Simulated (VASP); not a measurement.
# Gap, carriers and strain in Be2C (Fm-3m), part 3 of 7

Aim: the gap of Be2C, the masses at its band edges and their response to strain. The start is a cell from a database of measured crystal structures.

VASP 6.6.1, plane waves and PAW; the level of theory is named at each step.

So far, least gap on mesh and path (eV): step 3 (bands on a dense mesh) 1.18.

The database entry behind the starting cell differs from later determinations by our own check (0.1 to 0.3 % short, probably kX units), so it need not match the best structure at ambient conditions.

## (5) Dielectric tensor, Born charges and zone-centre modes (continued)

Level of this step: LDA; plane waves and PAW (Be, C) (VASP).

Parts of OUTCAR (step 5):

```text
   k-points           NKPTS =    145   k-points in BZ     NKDIM =    145   number of bands    NBANDS=     10

   NELECT =       8.0000    total number of electrons

  Total       -1.0230095     -1.0230095     -1.0230095      0.0000000      0.0000000     -0.0000000
  in kB      -80.7581887    -80.7581887    -80.7581887      0.0000000      0.0000000     -0.0000000
  external PRESSURE =     -80.7581887 kB  Pullay stress =       0.0000000 kB

 POSITION                                       TOTAL-FORCE (eV/Angst)
 -----------------------------------------------------------------------------------
      1.08250      1.08250      1.08250         0.000000      0.000000      0.000000
      3.24750      3.24750      3.24750        -0.000000     -0.000000     -0.000000
      0.00000      0.00000      0.00000         0.000000      0.000000      0.000000
 -----------------------------------------------------------------------------------
    total drift:                               -0.000000     -0.000000      0.000000

 MACROSCOPIC STATIC DIELECTRIC TENSOR (including local field effects in DFT)
 ------------------------------------------------------
           6.945873    -0.000000    -0.000000
           0.000000     6.945873     0.000000
          -0.000000     0.000000     6.945873
 ------------------------------------------------------

 PIEZOELECTRIC TENSOR (including local field effects)  for field in x, y, z        (C/m^2)
          XX          YY          ZZ          XY          YZ          ZX
  --------------------------------------------------------------------------------
  x     0.00000     0.00000     0.00000     0.00000     0.00000     0.00000
  y     0.00000     0.00000     0.00000     0.00000     0.00000     0.00000
  z     0.00000     0.00000     0.00000     0.00000     0.00000     0.00000

 BORN EFFECTIVE CHARGES (including local field effects) (in |e|, cummulative output)
 ---------------------------------------------------------------------------------
 ion    1
    1     1.53963     0.00000     0.00000
    2    -0.00000     1.53963     0.00000
    3    -0.00000     0.00000     1.53963
 ion    2
    1     1.53963     0.00000     0.00000
    2    -0.00000     1.53963    -0.00000
    3     0.00000     0.00000     1.53963
 ion    3
    1    -3.07927     0.00000    -0.00000
    2     0.00000    -3.07927    -0.00000
    3     0.00000     0.00000    -3.07927

 Eigenvectors and eigenvalues of the dynamical matrix
 ----------------------------------------------------

   1 f  =   20.558965 THz   129.175789 2PiTHz  685.773269 cm-1    85.025011 meV
             X         Y         Z           dx          dy          dz
      1.082500  1.082500  1.082500     0.707107    0.000000   -0.000000
      3.247500  3.247500  3.247500    -0.707107   -0.000000    0.000000
      0.000000  0.000000  0.000000    -0.000000   -0.000000    0.000000

   2 f  =   20.558965 THz   129.175789 2PiTHz  685.773269 cm-1    85.025011 meV
             X         Y         Z           dx          dy          dz
      1.082500  1.082500  1.082500     0.000000   -0.707107    0.000000
      3.247500  3.247500  3.247500    -0.000000    0.707107   -0.000000
      0.000000  0.000000  0.000000    -0.000000    0.000000    0.000000

   3 f  =   20.558965 THz   129.175789 2PiTHz  685.773269 cm-1    85.025011 meV
             X         Y         Z           dx          dy          dz
      1.082500  1.082500  1.082500     0.000000   -0.000000   -0.707107
      3.247500  3.247500  3.247500     0.000000    0.000000    0.707107
      0.000000  0.000000  0.000000    -0.000000    0.000000   -0.000000

   4 f  =   18.660020 THz   117.244363 2PiTHz  622.431267 cm-1    77.171607 meV
             X         Y         Z           dx          dy          dz
      1.082500  1.082500  1.082500     0.425694    0.136846    0.006634
      3.247500  3.247500  3.247500     0.425694    0.136846    0.006634
      0.000000  0.000000  0.000000    -0.737366   -0.237037   -0.011492

   5 f  =   18.660020 THz   117.244363 2PiTHz  622.431267 cm-1    77.171607 meV
             X         Y         Z           dx          dy          dz
      1.082500  1.082500  1.082500    -0.001081    0.025009   -0.446497
      3.247500  3.247500  3.247500    -0.001081    0.025009   -0.446497
      0.000000  0.000000  0.000000     0.001873   -0.043320    0.773400

   6 f  =   18.660020 THz   117.244363 2PiTHz  622.431267 cm-1    77.171607 meV
             X         Y         Z           dx          dy          dz
      1.082500  1.082500  1.082500     0.137002   -0.425011   -0.024138
      3.247500  3.247500  3.247500     0.137002   -0.425011   -0.024138
      0.000000  0.000000  0.000000    -0.237308    0.736182    0.041810

   7 f/i=    0.001882 THz     0.011827 2PiTHz    0.062788 cm-1     0.007785 meV
             X         Y         Z           dx          dy          dz
      1.082500  1.082500  1.082500    -0.546461   -0.036950   -0.005359
      3.247500  3.247500  3.247500    -0.546461   -0.036950   -0.005359
      0.000000  0.000000  0.000000    -0.630963   -0.042663   -0.006188

   8 f/i=    0.001882 THz     0.011827 2PiTHz    0.062788 cm-1     0.007785 meV
             X         Y         Z           dx          dy          dz
      1.082500  1.082500  1.082500     0.006722   -0.020027   -0.547328
      3.247500  3.247500  3.247500     0.006722   -0.020027   -0.547328
      0.000000  0.000000  0.000000     0.007761   -0.023124   -0.631963

   9 f/i=    0.001882 THz     0.011827 2PiTHz    0.062788 cm-1     0.007785 meV
             X         Y         Z           dx          dy          dz
      1.082500  1.082500  1.082500     0.036726   -0.546120    0.020434
      3.247500  3.247500  3.247500     0.036726   -0.546120    0.020434
      0.000000  0.000000  0.000000     0.042405   -0.630569    0.023593

 MACROSCOPIC STATIC DIELECTRIC TENSOR IONIC CONTRIBUTION
 ------------------------------------------------------
           8.232351    -0.000000     0.000000
          -0.000000     8.232351    -0.000000
           0.000000    -0.000000     8.232351
 ------------------------------------------------------

 ELASTIC MODULI CONTR FROM IONIC RELAXATION (kBar)
 Direction    XX          YY          ZZ          XY          YZ          ZX
 --------------------------------------------------------------------------------
 XX          -0.0000     -0.0000     -0.0000      0.0000      0.0000      0.0000
 YY          -0.0000     -0.0000     -0.0000      0.0000      0.0000      0.0000
 ZZ          -0.0000     -0.0000     -0.0000      0.0000      0.0000      0.0000
 XY           0.0000      0.0000      0.0000    -56.8332      0.0000     -0.0000
 YZ           0.0000      0.0000      0.0000      0.0000    -56.8332      0.0000
 ZX           0.0000      0.0000      0.0000     -0.0000      0.0000    -56.8332
 --------------------------------------------------------------------------------

 PIEZOELECTRIC TENSOR IONIC CONTR  for field in x, y, z        (C/m^2)
          XX          YY          ZZ          XY          YZ          ZX
  --------------------------------------------------------------------------------
  x    -0.00000    -0.00000    -0.00000    -0.00000     0.00000    -0.00000
  y    -0.00000    -0.00000    -0.00000     0.00000     0.00000     0.00000
  z    -0.00000    -0.00000    -0.00000     0.00000    -0.00000    -0.00000

[... 8 parts as in an earlier step ...]

[... 2 further parts left out ...]
```

Energies printed during the response cycles are not total energies of the cell.

This step gave:

* irreducible k-points: 145
* pressure of the cell: -8.076 GPa
* largest force of the cell: 0 eV/Å
* Fermi energy: 7.696 eV
* gap on the k-mesh: 1.176 eV

Electronic dielectric tensor with local fields:

```
6.95 0.00 0.00
0.00 6.95 0.00
0.00 0.00 6.95
```

Ionic part of the static dielectric tensor:

```
8.23 0.00 0.00
0.00 8.23 0.00
0.00 0.00 8.23
```

Born effective charge (e), principal values of the symmetric part by kind of site:

```
atom  atoms with these values    low  middle   high   mean
 Be1                        2   1.54    1.54   1.54   1.54
  C3                        1  -3.08   -3.08  -3.08  -3.08
```

In full for C3:

```
-3.08  0.00  0.00
 0.00 -3.08  0.00
 0.00  0.00 -3.08
```

Lines of the infrared spectrum (strongest = 100):

```
position (cm⁻¹)  lines merged  squared mode dipole, relative
            622             3                            100
            686             3                            0.0
```

Transverse limit, no LO-TO splitting. Modes at Γ, with each element's share of the kinetic energy:

```
mode  frequency (cm⁻¹)  symmetry      IR  Be %  C %
   1              -0.1  acoustic  8.5e-9    60   40
   2              -0.1  acoustic  8.4e-9    60   40
   3              -0.1  acoustic  8.6e-9    60   40
   4             622.4       T1u     1.3    40   60
   5             622.4       T1u     1.3    40   60
   6             622.4       T1u     1.3    40   60
   7             685.8       T2g       0   100    0
   8             685.8       T2g       0   100    0
   9             685.8       T2g       0   100    0
```

Displacements in mode 5 (622.4 cm⁻¹), the largest set to 1:
```
Be1  0.00  0.04 -0.67
Be2  0.00  0.04 -0.67
C3   0.00 -0.06  1.00
```

Displacements in mode 7 (685.8 cm⁻¹), the largest set to 1:
```
Be1  0.00  0.00 -1.00
Be2  0.00  0.00  1.00
C3   0.00  0.00  0.00
```

## (6) Bands on the mesh of the strain series

The unstrained gap is taken on the mesh of the strained cells, so that mesh errors cancel.

Contents of INCAR:

```
SYSTEM = Be2C
PREC = Accurate
ENCUT = 520
EDIFF = 1E-06
NELM = 100
ISMEAR = 0
SIGMA = 0.02
LREAL = .FALSE.
ALGO = Normal
GGA = CA
NBANDS = 17
LORBIT = 11
LWAVE = .FALSE.
LCHARG = .FALSE.
KPAR = 4
ISIF = 2
```

Contents of POSCAR:

```
Be2C
1.0
    0.0000000000      2.1650000000      2.1650000000
    2.1650000000      0.0000000000      2.1650000000
    2.1650000000      2.1650000000      0.0000000000
Be C
2 1
Direct
    0.2500000000      0.2500000000      0.2500000000
    0.7500000000      0.7500000000      0.7500000000
    0.0000000000      0.0000000000      0.0000000000
```

Contents of KPOINTS:

```
Automatic mesh
0
Gamma
12 12 12
0 0 0
```

Contents of KPOINTS_OPT:

```
Line mode
16
Line-mode
Reciprocal
  0.00000000   0.00000000   0.00000000 GAMMA
  0.50000000   0.00000000   0.50000000 X

  0.50000000   0.00000000   0.50000000 X
  0.50000000   0.25000000   0.75000000 W

  0.50000000   0.25000000   0.75000000 W
  0.37500000   0.37500000   0.75000000 K

  0.37500000   0.37500000   0.75000000 K
  0.00000000   0.00000000   0.00000000 GAMMA

  0.00000000   0.00000000   0.00000000 GAMMA
  0.50000000   0.50000000   0.50000000 L

  0.50000000   0.50000000   0.50000000 L
  0.62500000   0.25000000   0.62500000 U

  0.62500000   0.25000000   0.62500000 U
  0.50000000   0.25000000   0.75000000 W

  0.50000000   0.25000000   0.75000000 W
  0.50000000   0.50000000   0.50000000 L

  0.50000000   0.50000000   0.50000000 L
  0.37500000   0.37500000   0.75000000 K

  0.62500000   0.25000000   0.62500000 U
  0.50000000   0.00000000   0.50000000 X
```

The projector-augmented-wave data sets are Be and C (LDA family, release 64).

Command:

```
> mpirun -np 4 vasp_std
```

What it wrote:

```text
[... set-up lines as in an earlier step ...]
 entering main loop
       N       E                     dE             d eps       ncg     rms          rms(c)
DAV:   1     0.268016834194E+00    0.26802E+00   -0.36503E+03  2448   0.425E+02
DAV:   2    -0.201254892070E+02   -0.20394E+02   -0.19429E+02  3325   0.923E+01
DAV:   3    -0.205954210856E+02   -0.46993E+00   -0.46830E+00  2755   0.102E+01
DAV:   4    -0.205961167729E+02   -0.69569E-03   -0.69565E-03  3112   0.476E-01
DAV:   5    -0.205961176126E+02   -0.83971E-06   -0.83969E-06  2796   0.162E-02    0.547E+00
DAV:   6    -0.194921662353E+02    0.11040E+01   -0.27759E+00  2639   0.561E+00    0.206E+00
DAV:   7    -0.194310437457E+02    0.61122E-01   -0.16765E-01  3059   0.179E+00    0.128E+00
DAV:   8    -0.194107854847E+02    0.20258E-01   -0.11861E-02  2830   0.612E-01    0.287E-01
DAV:   9    -0.194102985446E+02    0.48694E-03   -0.75482E-04  2894   0.125E-01    0.126E-01
DAV:  10    -0.194102847418E+02    0.13803E-04   -0.10107E-04  2827   0.471E-02    0.509E-03
DAV:  11    -0.194102843606E+02    0.38123E-06   -0.15484E-06  2475   0.637E-03
   1 F= -.19410284E+02 E0= -.19410284E+02  d E =-.906527E-58
 Start KPOINTS_OPT (optional k-point list driver)
k-point batch [1-72\160]
       N       E                     dE             ncg
DAV:   1     0.227305785663E+04   -0.16087E+05     2448
DAV:   2     0.850582198199E+03   -0.14225E+04     3190
DAV:   3     0.815949257011E+03   -0.34633E+02     2931
DAV:   4     0.815904731990E+03   -0.44525E-01     3028
DAV:   5     0.815904673820E+03   -0.58171E-04     3061
DAV:   6     0.815904673697E+03   -0.12219E-06     2611
[...]
k-point batch [145-160\160]
       N       E                     dE             ncg
DAV:   1     0.213979696549E+05   -0.57289E+04      552
DAV:   2     0.210900354052E+05   -0.30793E+03      715
DAV:   3     0.210840898665E+05   -0.59455E+01      609
DAV:   4     0.210840831331E+05   -0.67335E-02      768
DAV:   5     0.210840831266E+05   -0.64772E-05      663
DAV:   6     0.210840831266E+05   -0.79563E-08      704
```

The job ended after 4.8 s (4 MPI ranks of Intel Xeon 6975P-C (Granite Rapids), shared host; peak memory 0.55 GiB; 17 s of CPU time).

OUTCAR, selected parts (step 6):

```text
   k-points           NKPTS =     72   k-points in BZ     NKDIM =     72   number of bands    NBANDS=     17

   NELECT =       8.0000    total number of electrons

 E-fermi :   7.7448

 k-point     2 :       0.0833    0.0000    0.0000
  band No.  band energies     occupation
      1      -7.2293      2.00000
      2       6.5486      2.00000
      3       7.2997      2.00000
      4       7.2997      2.00000
      5      11.8685      0.00000
      6      11.8685      0.00000
      7      12.2024      0.00000
      8      14.6203      0.00000
      9      19.7665      0.00000
    ...

  Total       -1.0240599     -1.0240599     -1.0240599     -0.0000000      0.0000000      0.0000000
  in kB      -80.8411051    -80.8411051    -80.8411051     -0.0000000      0.0000000      0.0000000
  external PRESSURE =     -80.8411051 kB  Pullay stress =       0.0000000 kB

 POSITION                                       TOTAL-FORCE (eV/Angst)
 -----------------------------------------------------------------------------------
      1.08250      1.08250      1.08250        -0.000000     -0.000000      0.000000
      3.24750      3.24750      3.24750        -0.000000      0.000000     -0.000000
      0.00000      0.00000      0.00000         0.000000     -0.000000      0.000000
 -----------------------------------------------------------------------------------
    total drift:                               -0.000000     -0.000000      0.000000

  FREE ENERGIE OF THE ION-ELECTRON SYSTEM (eV)
  ---------------------------------------------------
  free  energy   TOTEN  =       -19.4102843606 eV

  energy  without entropy=      -19.4102843606  energy(sigma->0) =      -19.41028436

[... 10 parts as in an earlier step ...]

[... 6 further parts left out ...]
```

Numbers from this step:

```
SCF cycles           : 11
bands                : 17
irreducible k-points : 72
Fermi energy         : 7.745 eV
pressure             : -8.084 GPa
```

Electronic bands along the path, in eV, zero at the valence-band top; v1 is the highest filled band, c1 the lowest empty one:

```
          point     v3     v2     v1    c1    c2     c3     c4
              Γ   0.00   0.00   0.00  4.02  4.02   4.02   6.86
0.47 of the way  -2.91  -2.91  -2.78  4.50  4.78   7.98   7.98
              X  -6.69  -4.74  -4.74  1.18  5.80  13.08  13.08
0.47 of the way  -6.50  -5.51  -5.07  2.75  6.70  11.31  13.26
              W  -6.28  -5.86  -5.86  5.67  8.11   9.50   9.50
0.47 of the way  -6.64  -6.12  -4.83  4.48  8.47   9.34  11.00
              K  -6.84  -6.23  -4.00  3.31  8.29  11.46  11.46
0.47 of the way  -5.36  -3.85  -1.29  5.74  6.43   7.85   8.49
              Γ   0.00   0.00   0.00  4.02  4.02   4.02   6.86
0.47 of the way  -4.41  -1.09  -1.09  5.35  5.35   6.10   8.39
              L  -8.68  -1.84  -1.84  4.92  4.92   7.12   9.71
0.47 of the way  -8.24  -3.64  -2.75  4.54  6.92   8.54  10.49
              U  -6.84  -6.23  -4.00  3.31  8.29  11.46  11.46
0.47 of the way  -6.69  -6.15  -4.66  4.24  8.43   9.58  11.20
              W  -6.28  -5.86  -5.86  5.67  8.11   9.50   9.50
0.47 of the way  -7.92  -4.29  -3.57  5.16  6.69  10.06  10.49
              L  -8.68  -1.84  -1.84  4.92  4.92   7.12   9.71
0.47 of the way  -8.24  -3.64  -2.75  4.54  6.92   8.54  10.49
              K  -6.84  -6.23  -4.00  3.31  8.29  11.46  11.46
      jump to U  -6.84  -6.23  -4.00  3.31  8.29  11.46  11.46
0.53 of the way  -6.59  -5.47  -4.58  1.94  6.29  12.65  12.67
              X  -6.69  -4.74  -4.74  1.18  5.80  13.08  13.08
```

Of the projections kept (Be, C), the largest for each band there; the rest of the weight can lie on other orbitals:

```
point       v3       v2       v1       c1       c2       c3       c4
    Γ   C 0.88   C 0.88   C 0.88  Be 1.00  Be 1.00  Be 1.00   C 0.75
    X  Be 0.63  Be 0.58  Be 0.58  Be 0.52  Be 1.00   C 0.59   C 0.59
    W  Be 0.68  Be 0.61  Be 0.61   C 0.95  Be 0.68  Be 0.94  Be 0.94
    K  Be 0.67  Be 0.62  Be 0.55  Be 0.59  Be 0.87  Be 0.50   C 0.56
    Γ   C 0.88   C 0.88   C 0.88  Be 1.00  Be 1.00  Be 1.00   C 0.75
    L  Be 0.70   C 0.62   C 0.62  Be 1.00  Be 1.00  Be 0.65   C 0.73
```

The electronic bands as a text plot (rows in eV, shown from -8.0 to 6.5 only):

```
    6.2 |         ++         + +      +              ++   +    +
    5.6 |  +   +++    +      +++     ++    +      +++  + +      +
    5.0 | + +++      +     ++  ++   ++ +++++     +   ++++++
    4.4 |++++          +        ++ +        +              +
    3.8 |+   +      +   +++      ++          ++ +           +
    3.2 |     +                                +             +
    2.6 |          +                                          +
    2.0 |      +                                               +
    1.4 |       +++                                             +
    0.8 |
    0.2 |*                      ***
   -0.4 |**                   ** * **
   -1.0 | **                 *  *    **
   -1.6 |  *                    *      ****             *
   -2.3 |   *              **  *    *      *           * **
   -2.9 |                     **            *         *   **
   -3.5 |    **          **          *      **       *      *
   -4.1 |     **        *    **               **    **     * **
   -4.7 |       ***    *    *                *  *              **
   -5.3 |      *   **      * *        *          * **       *  *
   -5.9 |           **** **                   * ***          *
   -6.5 |       *********   *          *       ****           ***
   -7.1 |               ****                  **   *         *
   -7.7 |                               *    *      *       *
         Γ       X    W  K        Γ      L     U  W     L   K|U X
```

The path shows an indirect gap of 1.18 eV (valence top at Γ, conduction bottom at X). The least direct gap is 4.02 eV.

(Continued in part 4 of 7.)

[Lines on the potential files, build, host, timing and source positions are cut from VASP's logs without a mark.]

[Logs are printed without paths, hosts, clocks, repeated set-up lines and the standing remarks that a program may print on its own settings, such as how far it seeks lower states.]

[Hosts, paths, dates, database ids (printed as entryN), source tags and the programs' standing remarks are cut or masked in the printed files.]

[In band tables of VASP the shares of atoms and orbitals are scaled to a sum of 1 inside the atoms' spheres.]

[Gaps and slopes under strain along one axis are those of the sampled path and mesh points; where strain splits equal valleys, another of them can be the edge.]
